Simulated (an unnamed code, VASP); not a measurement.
# SnPHO3 in two plane-wave programs

One calculation is typed for both programs; each brings its own data sets. How far apart do they land? The cell is taken from a series of runs on this material, whose earlier steps may have relaxed, scaled, displaced or heated it; both programs get it as it stands.

Calculated with the unnamed code; plane waves, with VASP 6.6.1 beside it; PBE.

### Step 1. The starting structure

The structure is monoclinic, space group Cc (No. 9). Conventional cell: a = 6.970 Å, b = 12.162 Å, c = 4.612 Å, α = 90.00°, β = 120.93°, γ = 90.00°. Nearest to Sn lie 3 O at 2.18 to 2.25 Å. H has 1 P at 1.41 Å nearest. Nearest to P lie 1 H at 1.41 Å and 3 O at 1.54 to 1.55 Å. Nearest to O lie 1 P at 1.54 Å and 1 Sn at 2.25 Å. Nearest to O lie 1 P at 1.54 Å and 1 Sn at 2.18 Å. O has 1 P at 1.55 Å and 1 Sn at 2.19 Å nearest. Farther neighbours and most contacts between anions are not listed.

### Step 2. The unnamed code: single point, PBE, pair 1

The unnamed code runs on its PAW soft_1 files.

With cell and atoms fixed, the geometry can't cause a difference; cores, projectors, grids and the points listed under the comparison can.

File input.yaml:

```yaml
crystal:
  lattice:
    - [3.48478225, -6.080799, 0.0]
    - [3.48478225, 6.080799, 0.0]
    - [-2.3703551712, 0.0, 3.9558728981]
  atoms:
    - { symbol: Sn, position: [0.0406051991, 0.7672293797, 0.9530248227] }
    - { symbol: Sn, position: [0.7672293797, 0.0406051991, 0.4530248227] }
    - { symbol: H, position: [0.4057167766, 0.2990692978, 0.8899163407] }
    - { symbol: H, position: [0.2990692978, 0.4057167766, 0.3899163407] }
    - { symbol: P, position: [0.6357572339, 0.3653011739, 0.1067475633] }
    - { symbol: P, position: [0.3653011739, 0.6357572339, 0.6067475633] }
    - { symbol: O, position: [0.7624552646, 0.6112370626, 0.4196043117] }
    - { symbol: O, position: [0.6112370626, 0.7624552646, 0.9196043117] }
    - { symbol: O, position: [0.5622960998, 0.1402147805, 0.1739164318] }
    - { symbol: O, position: [0.1402147805, 0.5622960998, 0.6739164318] }
    - { symbol: O, position: [0.7927502418, 0.3980874896, 0.9136605298] }
    - { symbol: O, position: [0.3980874896, 0.7927502418, 0.4136605298] }
kpoints:
  mp_grid: { grid: [4, 4, 6] }
  band_path:
    path:
      - [0.0, 0.0, 0.0]
      - [0.0, 0.0, -0.5]
      - [-0.48091929, 0.48091929, -0.5]
      - [0.48091929, 0.51908071, -0.5]
      - [0.5, 0.5, -0.5]
      - [-0.5, 0.5, 0.0]
      - [0.0, 0.5, -0.5]
      - [0.0, 0.5, 0.0]
      - [0.1, 0.1, -0.1]
      - [0.0, 0.0, -0.45]
    npoints: 1
hamiltonian:
  xc: pbe
  pseudopotentials: { kind: paw, paw: { folder: soft_1 } }
scf:
  occupations: { method: fermi_dirac, width: 0.02 }
  n_extra_bands: 8
output:
  eigenvalues: true
  forces: true
  stress: true
```

Launch:

```sh
$ dft run input.yaml --threads 2 --pin off --max-ram 92160MiB --backend cuda --events-out ev --progress --plain --runs-dir out --devices 1 --max-vram 13GiB
```

Numbers of over 12 decimals in the logs are rounded to 6 here.

What it wrote:

```text
scf.n_extra_bands = 8 over 38 filled bands (N_el = 76.0): the run solves 46 bands
GPUs: using 1 of 1 available (devices: 1).
Engine: dft, x86_64-unknown-linux-gnu
Pseudopotentials: kind: paw
Pseudopotential: Sn, paw, valence charge 14, recommended cutoff 420 eV (normal), soft_1/Sn.paw
Pseudopotential: H, paw, valence charge 1, recommended cutoff 420 eV (normal), soft_1/H.paw
Pseudopotential: P, paw, valence charge 5, recommended cutoff 420 eV (normal), soft_1/P.paw
Pseudopotential: O, paw, valence charge 6, recommended cutoff 420 eV (normal), soft_1/O.paw
Functional definition: PBE
  parameter kappa = 0.804
  parameter beta = 0.066725
  exchange = pbe_x(kappa = kappa, mu = beta*pi^2/3)
  correlation = pbe_c(beta = beta)
device memory: the entry about to start is reckoned to put 2.8 GiB on a device that reports 50.3 GiB free (of which the cap on the GPU budget leaves the run 13.0 GiB)
GPU FFT provider: cuFFT
GPU libraries: cuBLAS 13.8.2, cuFFT 12.4.0, cuSOLVER 12.3.4
Crystal: 12 atoms, lattice volume = 167.652 Å³
Basis set: ecut = 420 eV, 3281 PW (Γ), exchange–correlation on 96×96×64 points (8 copies of the dense FFT grid, shifted against one another)
Bands: 46, of which v1, the nominal top of the filled ones, is band 38 counted from 1 (37 counted from 0)
Symmetry: 2 space group operations
Space group: Cc (ITA 9), of the structure as read, at distance tolerance 5.5e-5 Å
k-points: 34 of 96 (time reversal used)
Non-local potential: Sn, projectors of the file, l = 0: 2, l = 1: 2, l = 2: 2, l = 3: 1
Non-local potential: H, projectors of the file, l = 0: 2, l = 1: 1
Non-local potential: P, projectors of the file, l = 0: 2, l = 1: 2, l = 2: 1
Non-local potential: O, projectors of the file, l = 0: 2, l = 1: 2, l = 2: 1
PAW form: soft (Blöchl's): semilocal exchange-correlation on the pseudo side does not see the compensation charge
PAW one-centre angular grid: Sn, 590 points (default); XC on 64 Gauss nodes
PAW one-centre angular grid: H, 110 points (default); XC on 64 Gauss nodes
PAW one-centre angular grid: P, 110 points (default); XC on 64 Gauss nodes
PAW one-centre angular grid: O, 110 points (default); XC on 64 Gauss nodes
Initial density: superposition of atomic densities (chi_scale 0.1, normalization cell, long waves kept (reshape's long-wave potential 0.29 eV rms))
Initial wavefunctions: pseudopotential atomic-orbital guess
GPU buffer pool allocated for 73728 grid points (all kernels)
GPU transforms: local potential and band sums: pruned to the plane-wave sphere, on 48×48×32
Functional: x = pbe(κ = 0.804, μ = 0.219515), c = pbe(β = 0.066725)
SCF iter   1: F=—  HF=-17002.224492 eV  |F-HF|=—  |Δ(HF+E_count)|=         —  Δρ=7.99e-2  dr2=9.57e0  ethr=3.10e-3  ⟨swp⟩=8.8  Hψ=7489  notcnv=0
preconditioner: auto → Resta (q_TF=auto, 2.391 Å⁻¹)  ε∞=3.2  [insulator: Δε(μ)=3.722 eV  Ē_g=16.946 eV  σ=0.020 eV  W_gap=1.00  n_scr=42 (ndim 8)  ℏωp=25.0 eV  f_vac=0.024  D(μ)=0.00/eV (n_scr^D=0)  ε∞_Penn≈3.2]
SCF iter   2: F=—  HF=-16999.868306 eV  |F-HF|=—  |Δ(HF+E_count)|=    2.36e0  Δρ=3.72e-2  dr2=1.76e0  ethr=3.10e-3  ⟨swp⟩=3.0  Hψ=3536  notcnv=0  defer=68
SCF iter   3: F=—  HF=-16999.502042 eV  |F-HF|=—  |Δ(HF+E_count)|=   3.66e-1  Δρ=1.50e-2  dr2=3.50e-1  ethr=2.31e-3  ⟨swp⟩=3.9  Hψ=3416  notcnv=0  defer=68
SCF iter   4: F=—  HF=-16999.442677 eV  |F-HF|=—  |Δ(HF+E_count)|=   5.94e-2  Δρ=3.58e-3  dr2=1.91e-2  ethr=4.60e-4  ⟨swp⟩=2.5  Hψ=2795  notcnv=0  defer=68
SCF iter   5: F=—  HF=-16999.449699 eV  |F-HF|=—  |Δ(HF+E_count)|=   7.02e-3  Δρ=1.07e-3  dr2=1.90e-3  ethr=2.51e-5  ⟨swp⟩=3.0  Hψ=2649  notcnv=0  defer=68
SCF iter   6: F=—  HF=-16999.451652 eV  |F-HF|=—  |Δ(HF+E_count)|=   1.95e-3  Δρ=9.26e-4  dr2=1.22e-3  ethr=2.49e-6  ⟨swp⟩=3.0  Hψ=2896  notcnv=0  defer=68
SCF iter   7: F=—  HF=-16999.451710 eV  |F-HF|=—  |Δ(HF+E_count)|=   5.77e-5  Δρ=1.96e-4  dr2=5.74e-5  ethr=1.61e-6  ⟨swp⟩=2.5  Hψ=2332  notcnv=0  defer=68
SCF iter   8: F=—  HF=-16999.451840 eV  |F-HF|=—  |Δ(HF+E_count)|=   1.30e-4  Δρ=3.93e-5  dr2=3.19e-6  ethr=7.56e-8  ⟨swp⟩=2.9  Hψ=2372  notcnv=0  defer=68
SCF iter   9: F=—  HF=-16999.451848 eV  |F-HF|=—  |Δ(HF+E_count)|=   7.79e-6  Δρ=1.72e-5  dr2=4.40e-7  ethr=4.20e-9  ⟨swp⟩=2.5  Hψ=2894  notcnv=0  defer=68
SCF iter  10: F=—  HF=-16999.451848 eV  |F-HF|=—  |Δ(HF+E_count)|=   2.73e-7  Δρ=1.35e-5  dr2=2.37e-7  ethr=1.32e-10  ⟨swp⟩=17.3  Hψ=9256  notcnv=0
SCF iter  11: F=-16999.451848 eV  HF=-16999.451848 eV  |F-HF|=3.02e-9  |Δ(HF+E_count)|=   1.42e-8  Δρ=2.48e-6  dr2=9.82e-9  ethr=1.32e-10  ⟨swp⟩=4.0  Hψ=6161  notcnv=0
SCF 1 converged in 11 iterations: F = -16999.451848 eV  dr2 = 9.82e-9
  greatest PAW one-centre occupation: 0.993 electrons in one spin orbital (limit 2), on the Sn atom at site 0 (counted from 0), in its partial waves of l = 2
device memory: the entry about to start is reckoned to put 1.9 GiB on a device that reports 49.9 GiB free (of which the cap on the GPU budget leaves the run 13.0 GiB)
NSCF: frozen V_eff on 10 k-points
SCF converged after 11 iterations
Free energy (F): -16999.451848 eV
Harris-Foulkes:  -16999.451848 eV  (|F-HF|=3.02e-9)
Internal energy: -16999.451848 eV  (E = F + TS)
E sigma→0 (E₀):  -16999.451848 eV
Fermi energy:    6.837628 eV
--- Per-component energies (eV) ---
  E_band       = -430.433951
  E_kinetic    = 1534.801602
  E_local      = -5864.247325  (includes V_loc(G=0)·N_el)
  E_nonlocal   = 665.953863
  E_hartree    = 2506.920821
  E_xc         = -849.436226
  E_vxc        = -858.802729  (∫ρ·V_xc dr)
  E_paw        = -10831.727171  (= ΣΔE_a)
  E_vpaw       = -921.986212  (= ΣTr[D̂ρ^β])
  E_aug_tail   = 0.003121  (compensation charges beyond the density's cutoff)
  E_ewald      = -4161.720534
  E_smearing   = -0.000000  (= −TS)
  E_closure    = 0.000000  (closes the sum)
  Σ components = -16999.451848   (vs F -16999.451848, Δ=0.00e0)
--- Forces (eV/Å), atoms counted from 1 ---
  atom   1  Sn    -0.00194935     0.00312406    -0.00049877
  atom   2  Sn    -0.00194935    -0.00312406    -0.00049877
  atom   3  H      0.00403168    -0.00886849     0.00806495
  atom   4  H      0.00403168     0.00886849     0.00806495
  atom   5  P      0.00837647     0.00767597    -0.00303635
  atom   6  P      0.00837647    -0.00767597    -0.00303635
  atom   7  O      0.00068371     0.00409796    -0.00162269
  atom   8  O      0.00068371    -0.00409796    -0.00162269
  atom   9  O     -0.00885106    -0.00528350    -0.00068365
  atom  10  O     -0.00885106     0.00528350    -0.00068365
  atom  11  O     -0.00229905     0.00200473    -0.00220045
  atom  12  O     -0.00229905    -0.00200473    -0.00220045
  max |Σ_I F_I| component: 4.61e-5 eV/Å
--- Stress (GPa, compression-positive) ---
        3.846054       0.000000      -1.099603
        0.000000       2.261776      -0.000000
       -1.099604      -0.000000       3.041207
  P = ⅓ Tr σ = 3.0497 GPa (30.497 kbar)
--- Band table (eV; the first three rows and the last of 34) ---
  k-point 0: bands = [... 34 lower, 3.2742, 3.3749, 4.2288, 5.1312, 8.8183, 10.0688, 10.1762, 10.4229, ... 4 higher]
  k-point 1: bands = [... 34 lower, 3.2280, 3.4745, 4.1328, 4.9702, 8.8689, 9.7732, 10.1257, 10.7361, ... 4 higher]
  k-point 2: bands = [... 34 lower, 3.3463, 3.7373, 3.9796, 4.6598, 8.6975, 9.0154, 10.3665, 10.6997, ... 4 higher]
  k-point 33: bands = [... 34 lower, 3.6385, 3.6385, 4.3070, 4.3070, 8.6273, 8.6273, 10.0859, 10.0859, ... 4 higher]
```

The job ended after 13 s (1 × NVIDIA H100 80GB HBM3 (shared by up to 6 runs) with 2 threads of AMD EPYC 7R13 (Zen 3), shared host; peak memory 0.97 GiB).

### Step 3. VASP: single point, PBE, pair 1

The same cell, functional, mesh and smearing now go to VASP, with its own data sets.

Lines of VASP's logs that name or quote its potential files are left out.

File INCAR:

```
SYSTEM = SnPHO3
PREC = Accurate
ENCUT = 600
EDIFF = 1E-06
NELM = 120
ISMEAR = -1
SIGMA = 0.02
LREAL = .FALSE.
ALGO = Normal
GGA = PE
NBANDS = 50
LORBIT = 11
LWAVE = .FALSE.
LCHARG = .FALSE.
ISIF = 2
LASPH = .TRUE.
GGA_COMPAT = .FALSE.
EFERMI = MIDGAP
KPAR = 2
```

File POSCAR:

```
SnPHO3
1.0
    3.4847822500     -6.0807990000      0.0000000000
    3.4847822500      6.0807990000      0.0000000000
   -2.3703551712      0.0000000000      3.9558728981
Sn H P O
2 2 2 6
Direct
    0.0406051991      0.7672293797      0.9530248227
    0.7672293797      0.0406051991      0.4530248227
    0.4057167766      0.2990692978      0.8899163407
    0.2990692978      0.4057167766      0.3899163407
    0.6357572339      0.3653011739      0.1067475633
    0.3653011739      0.6357572339      0.6067475633
    0.7624552646      0.6112370626      0.4196043117
    0.6112370626      0.7624552646      0.9196043117
    0.5622960998      0.1402147805      0.1739164318
    0.1402147805      0.5622960998      0.6739164318
    0.7927502418      0.3980874896      0.9136605298
    0.3980874896      0.7927502418      0.4136605298
```

File KPOINTS:

```
Automatic mesh
0
Gamma
4 4 6
0 0 0
```

Potentials, in the order of the species: Sn_d, H, P and O (PBE family, release 64).

Launch:

```sh
$ mpirun -np 2 vasp_std
```

What it wrote:

```text
[banner, memory and clock lines left out]
running    2 mpi-ranks, on    1 nodes
 distrk:  each k-point on    1 cores,    2 groups
 distr:  one band on    1 cores,    1 groups

 POSCAR found type information on POSCAR SnH P O
 POSCAR found :  4 types and      12 ions
 LDA part: xc-table for (Slater+PW92), standard interpolation
 POSCAR, INCAR and KPOINTS ok, starting setup
 FFT: planning ... GRIDC
 FFT: planning ... GRID_SOFT
 FFT: planning ... GRID
 WAVECAR not read
 entering main loop
       N       E                     dE             d eps       ncg     rms          rms(c)
DAV:   1     0.100516161205E+04    0.10052E+04   -0.38203E+04  3808   0.206E+03
DAV:   2     0.103953478356E+03   -0.90121E+03   -0.85109E+03  3760   0.616E+02
DAV:   3    -0.706951641432E+02   -0.17465E+03   -0.17010E+03  3854   0.219E+02
DAV:   4    -0.823253480222E+02   -0.11630E+02   -0.11519E+02  4120   0.619E+01
DAV:   5    -0.827215654714E+02   -0.39622E+00   -0.39533E+00  4408   0.118E+01    0.290E+01
DAV:   6    -0.731929591509E+02    0.95286E+01   -0.36080E+01  5406   0.358E+01    0.163E+01
DAV:   7    -0.732002945805E+02   -0.73354E-02   -0.28790E+00  4528   0.884E+00    0.500E+00
DAV:   8    -0.731345471942E+02    0.65747E-01   -0.28548E-01  4360   0.310E+00    0.210E+00
DAV:   9    -0.731294393513E+02    0.51078E-02   -0.60652E-02  4768   0.187E+00    0.331E-01
DAV:  10    -0.731312563976E+02   -0.18170E-02   -0.99157E-03  4176   0.669E-01    0.161E-01
DAV:  11    -0.731318516587E+02   -0.59526E-03   -0.17775E-03  4728   0.276E-01    0.833E-02
DAV:  12    -0.731319642224E+02   -0.11256E-03   -0.38464E-04  4360   0.162E-01    0.361E-02
DAV:  13    -0.731320266210E+02   -0.62399E-04   -0.11028E-04  4544   0.677E-02    0.168E-02
DAV:  14    -0.731320329368E+02   -0.63158E-05   -0.36259E-05  4512   0.376E-02    0.943E-03
DAV:  15    -0.731320344727E+02   -0.15358E-05   -0.57812E-06  4568   0.165E-02    0.437E-03
DAV:  16    -0.731320350010E+02   -0.52830E-06   -0.11351E-06  2888   0.609E-03
   1 F= -.73132035E+02 E0= -.73132035E+02  d E =0.000000E+00
```

OUTCAR, selected parts (step 3):

```text
ion  position               nearest neighbor table
   1  0.041  0.767  0.953-  10 2.18  11 2.19   7 2.25  12 2.73   5 3.23
   2  0.767  0.041  0.453-   9 2.18  12 2.19   8 2.25  11 2.73   6 3.23
   3  0.406  0.299  0.890-   5 1.41
   4  0.299  0.406  0.390-   6 1.41
   5  0.636  0.365  0.107-   3 1.41   9 1.54   7 1.54  11 1.55   1 3.23
   6  0.365  0.636  0.607-   4 1.41  10 1.54   8 1.54  12 1.55   2 3.23
   7  0.762  0.611  0.420-   5 1.54   1 2.25
   8  0.611  0.762  0.920-   6 1.54   2 2.25
   9  0.562  0.140  0.174-   5 1.54   2 2.18
  10  0.140  0.562  0.674-   6 1.54   1 2.18
  11  0.793  0.398  0.914-   5 1.55   1 2.19   2 2.73
  12  0.398  0.793  0.414-   6 1.55   2 2.19   1 2.73

  LATTYP: Found a base centered monoclinic cell.
 ALAT       =     6.9695645000
 B/A-ratio  =     1.7449580960
 C/A-ratio  =     0.6616871829
 COS(beta)  =    -0.5139904634

 Subroutine GETGRP returns: Found  2 space group operations
 (whereof  1 operations were pure point group operations)

The static configuration has the point symmetry C_1 .
 The point group associated with its full space group is C_1h.

 Found     34 irreducible k-points:

   k-points           NKPTS =     34   k-points in BZ     NKDIM =     34   number of bands    NBANDS=     50

   dimension x,y,z NGX =    56 NGY =   56 NGZ =   40
   dimension x,y,z NGXF=   112 NGYF=  112 NGZF=   80

   ENCUT  =  600.0 eV  44.10 Ry    6.64 a.u.  14.00 14.00  9.21*2*pi/ulx,y,z

   NELECT =      76.0000    total number of electrons

 k-points in reciprocal lattice and weights: Automatic mesh
   0.00000000  0.00000000  0.00000000       0.010
   0.25000000  0.00000000  0.00000000       0.042
   0.50000000  0.00000000  0.00000000       0.021
   0.25000000  0.25000000  0.00000000       0.021
   0.50000000  0.25000000  0.00000000       0.042
  -0.25000000  0.25000000  0.00000000       0.021
   0.50000000  0.50000000  0.00000000       0.010
   0.00000000  0.00000000  0.16666667       0.021
   0.25000000  0.00000000  0.16666667       0.042
[...]
-0.25000000  0.25000000  0.50000000       0.021
   0.50000000  0.50000000  0.50000000       0.010

 average (electrostatic) potential at core
       1-102.6553       2-102.6553       3 -33.4511       4 -33.4511       5 -86.3390
       6 -86.3390       7 -71.5734       8 -71.5734       9 -71.7461      10 -71.7461
      11 -71.7990      12 -71.7990

 E-fermi :   4.8562

 k-point     1 :       0.0000    0.0000    0.0000
  band No.  band energies     occupation
    ...
     34       0.9961      2.00000
     35       1.2651      2.00000
     36       1.3705      2.00000
     37       2.2354      2.00000
     38       3.1475      2.00000
     39       6.8048      0.00000
     40       8.0689      0.00000
     41       8.1822      0.00000
     42       8.4188      0.00000
     43       8.6031      0.00000
    ...

 k-point     2 :       0.2500    0.0000    0.0000
  band No.  band energies     occupation
    ...
     34       1.1654      2.00000
     35       1.2335      2.00000
     36       1.3370      2.00000
     37       2.2037      2.00000
     38       3.0062      2.00000
     39       7.0720      0.00000
     40       7.8883      0.00000
     41       8.0942      0.00000
     42       8.4092      0.00000
     43       8.9102      0.00000
    ...

 k-point     3 :       0.5000    0.0000    0.0000
  band No.  band energies     occupation
    ...
     34       1.1192      2.00000
     35       1.2272      2.00000
     36       1.3938      2.00000
     37       2.1472      2.00000
     38       2.8584      2.00000
     39       7.4293      0.00000
     40       7.6882      0.00000
     41       8.0329      0.00000
     42       8.6453      0.00000
     43       8.8721      0.00000
    ...

  Total        3.6126434      1.9241962      2.8202558      0.0000000      0.0000000     -1.1334415
  in kB       34.5244729     18.3887122     26.9519672      0.0000000      0.0000000    -10.8318106
  external PRESSURE =      26.6217174 kB  Pullay stress =       0.0000000 kB

  energy-cutoff  :      600.00
  volume of cell :      167.65
      direct lattice vectors                 reciprocal lattice vectors
     3.484782250 -6.080799000  0.000000000     0.143480988 -0.082226036  0.085973668
     3.484782250  6.080799000  0.000000000     0.143480988  0.082226036  0.085973668
    -2.370355171  0.000000000  3.955872898     0.000000000  0.000000000  0.252788708

 POSITION                                       TOTAL-FORCE (eV/Angst)
 -----------------------------------------------------------------------------------
      0.55612      4.41846      3.77005         0.031842      0.035665      0.036872
      1.74130     -4.41846      1.79211         0.031842     -0.035665      0.036872
      0.34661     -0.64850      3.52040         0.019663     -0.038002      0.032730
      1.53179      0.64850      1.54246         0.019663      0.038002      0.032730
      3.23544     -1.64459      0.42228        -0.010902      0.006066     -0.011894
      2.05026      1.64459      2.40022        -0.010902     -0.006066     -0.011894
      3.79241     -0.91953      1.65990        -0.028553     -0.028308     -0.061539
      2.60723      0.91953      3.63784        -0.028553      0.028308     -0.061539
      2.03585     -2.56659      0.68799         0.057262      0.051977     -0.022071
      0.85068      2.56659      2.66593         0.057262     -0.051977     -0.022071
      1.98411     -2.39986      3.61432        -0.069312      0.024778      0.025902
      3.16929      2.39986      1.63639        -0.069312     -0.024778      0.025902
 -----------------------------------------------------------------------------------
    total drift:                                0.000406     -0.000000     -0.000263

  FREE ENERGIE OF THE ION-ELECTRON SYSTEM (eV)
  ---------------------------------------------------
  free  energy   TOTEN  =       -73.1320350010 eV

  energy  without entropy=      -73.1320350010  energy(sigma->0) =      -73.13203500

 total charge
# of ion       s       p       d       tot
------------------------------------------
    1        1.368   0.607  10.047  12.022
    2        1.368   0.607  10.047  12.022
    3        0.601   0.023   0.000   0.624
    4        0.601   0.023   0.000   0.624
    5        0.935   1.512   0.000   2.447
    6        0.935   1.512   0.000   2.447
    7        1.569   3.566   0.000   5.135
    8        1.569   3.566   0.000   5.135
    9        1.567   3.584   0.000   5.151
   10        1.567   3.584   0.000   5.151
   11        1.569   3.563   0.000   5.132
   12        1.569   3.563   0.000   5.132
--------------------------------------------------
tot         15.218  25.711  20.093  61.023

[... 3 further parts left out ...]
```

The run ends at a pressure of 2.66 GPa, with forces up to 0.080 eV/Å.

### Step 4. Differences

Known differences besides the potentials themselves: the cutoff is 420 eV in the unnamed code and 600 eV in VASP. Total energies have different zeros and are not compared.

Both answers:

| quantity | unnamed code | VASP | difference |
| --- | --- | --- | --- |
| pressure (GPa) | 3.05 | 2.66 | +0.39 |
| gap on the k mesh (eV) | 3.436 | 3.417 | +0.018 |

Forces on 7 of the 12 atoms, those with the largest forces and the largest differences (eV/Å; atoms numbered as in POSCAR):

| atom | unnamed code x, y, z | VASP x, y, z |
| --- | --- | --- |
| Sn1 | -0.002, 0.003, 0.000 | 0.032, 0.036, 0.037 |
| O7 | 0.001, 0.004, -0.002 | -0.029, -0.028, -0.062 |
| O8 | 0.001, -0.004, -0.002 | -0.029, 0.028, -0.062 |
| O9 | -0.009, -0.005, -0.001 | 0.057, 0.052, -0.022 |
| O10 | -0.009, 0.005, -0.001 | 0.057, -0.052, -0.022 |
| O11 | -0.002, 0.002, -0.002 | -0.069, 0.025, 0.026 |
| O12 | -0.002, -0.002, -0.002 | -0.069, -0.025, 0.026 |

The forces differ by 37 meV/Å r.m.s., where the r.m.s. force is 0.005 eV/Å in the unnamed code and 0.037 eV/Å in VASP: the atoms lie near their places of rest in the unnamed code, so a percentage would say little (all taken over all components). A gap on the mesh is an upper bound, since the band edges may lie between its points.

[end of part 1 of 2]

[Lines on the potential files, build, host, timing and source positions are cut from VASP's logs without a mark.]

[Logs are printed without paths, hosts, clocks, repeated set-up lines and the standing remarks that a program may print on its own settings, such as how far it seeks lower states.]

[Hosts, paths, dates, database ids (printed as entryN), source tags and the programs' standing remarks are cut or masked in the printed files.]

[VASP runs that did not converge can be left out without a line of their own.]
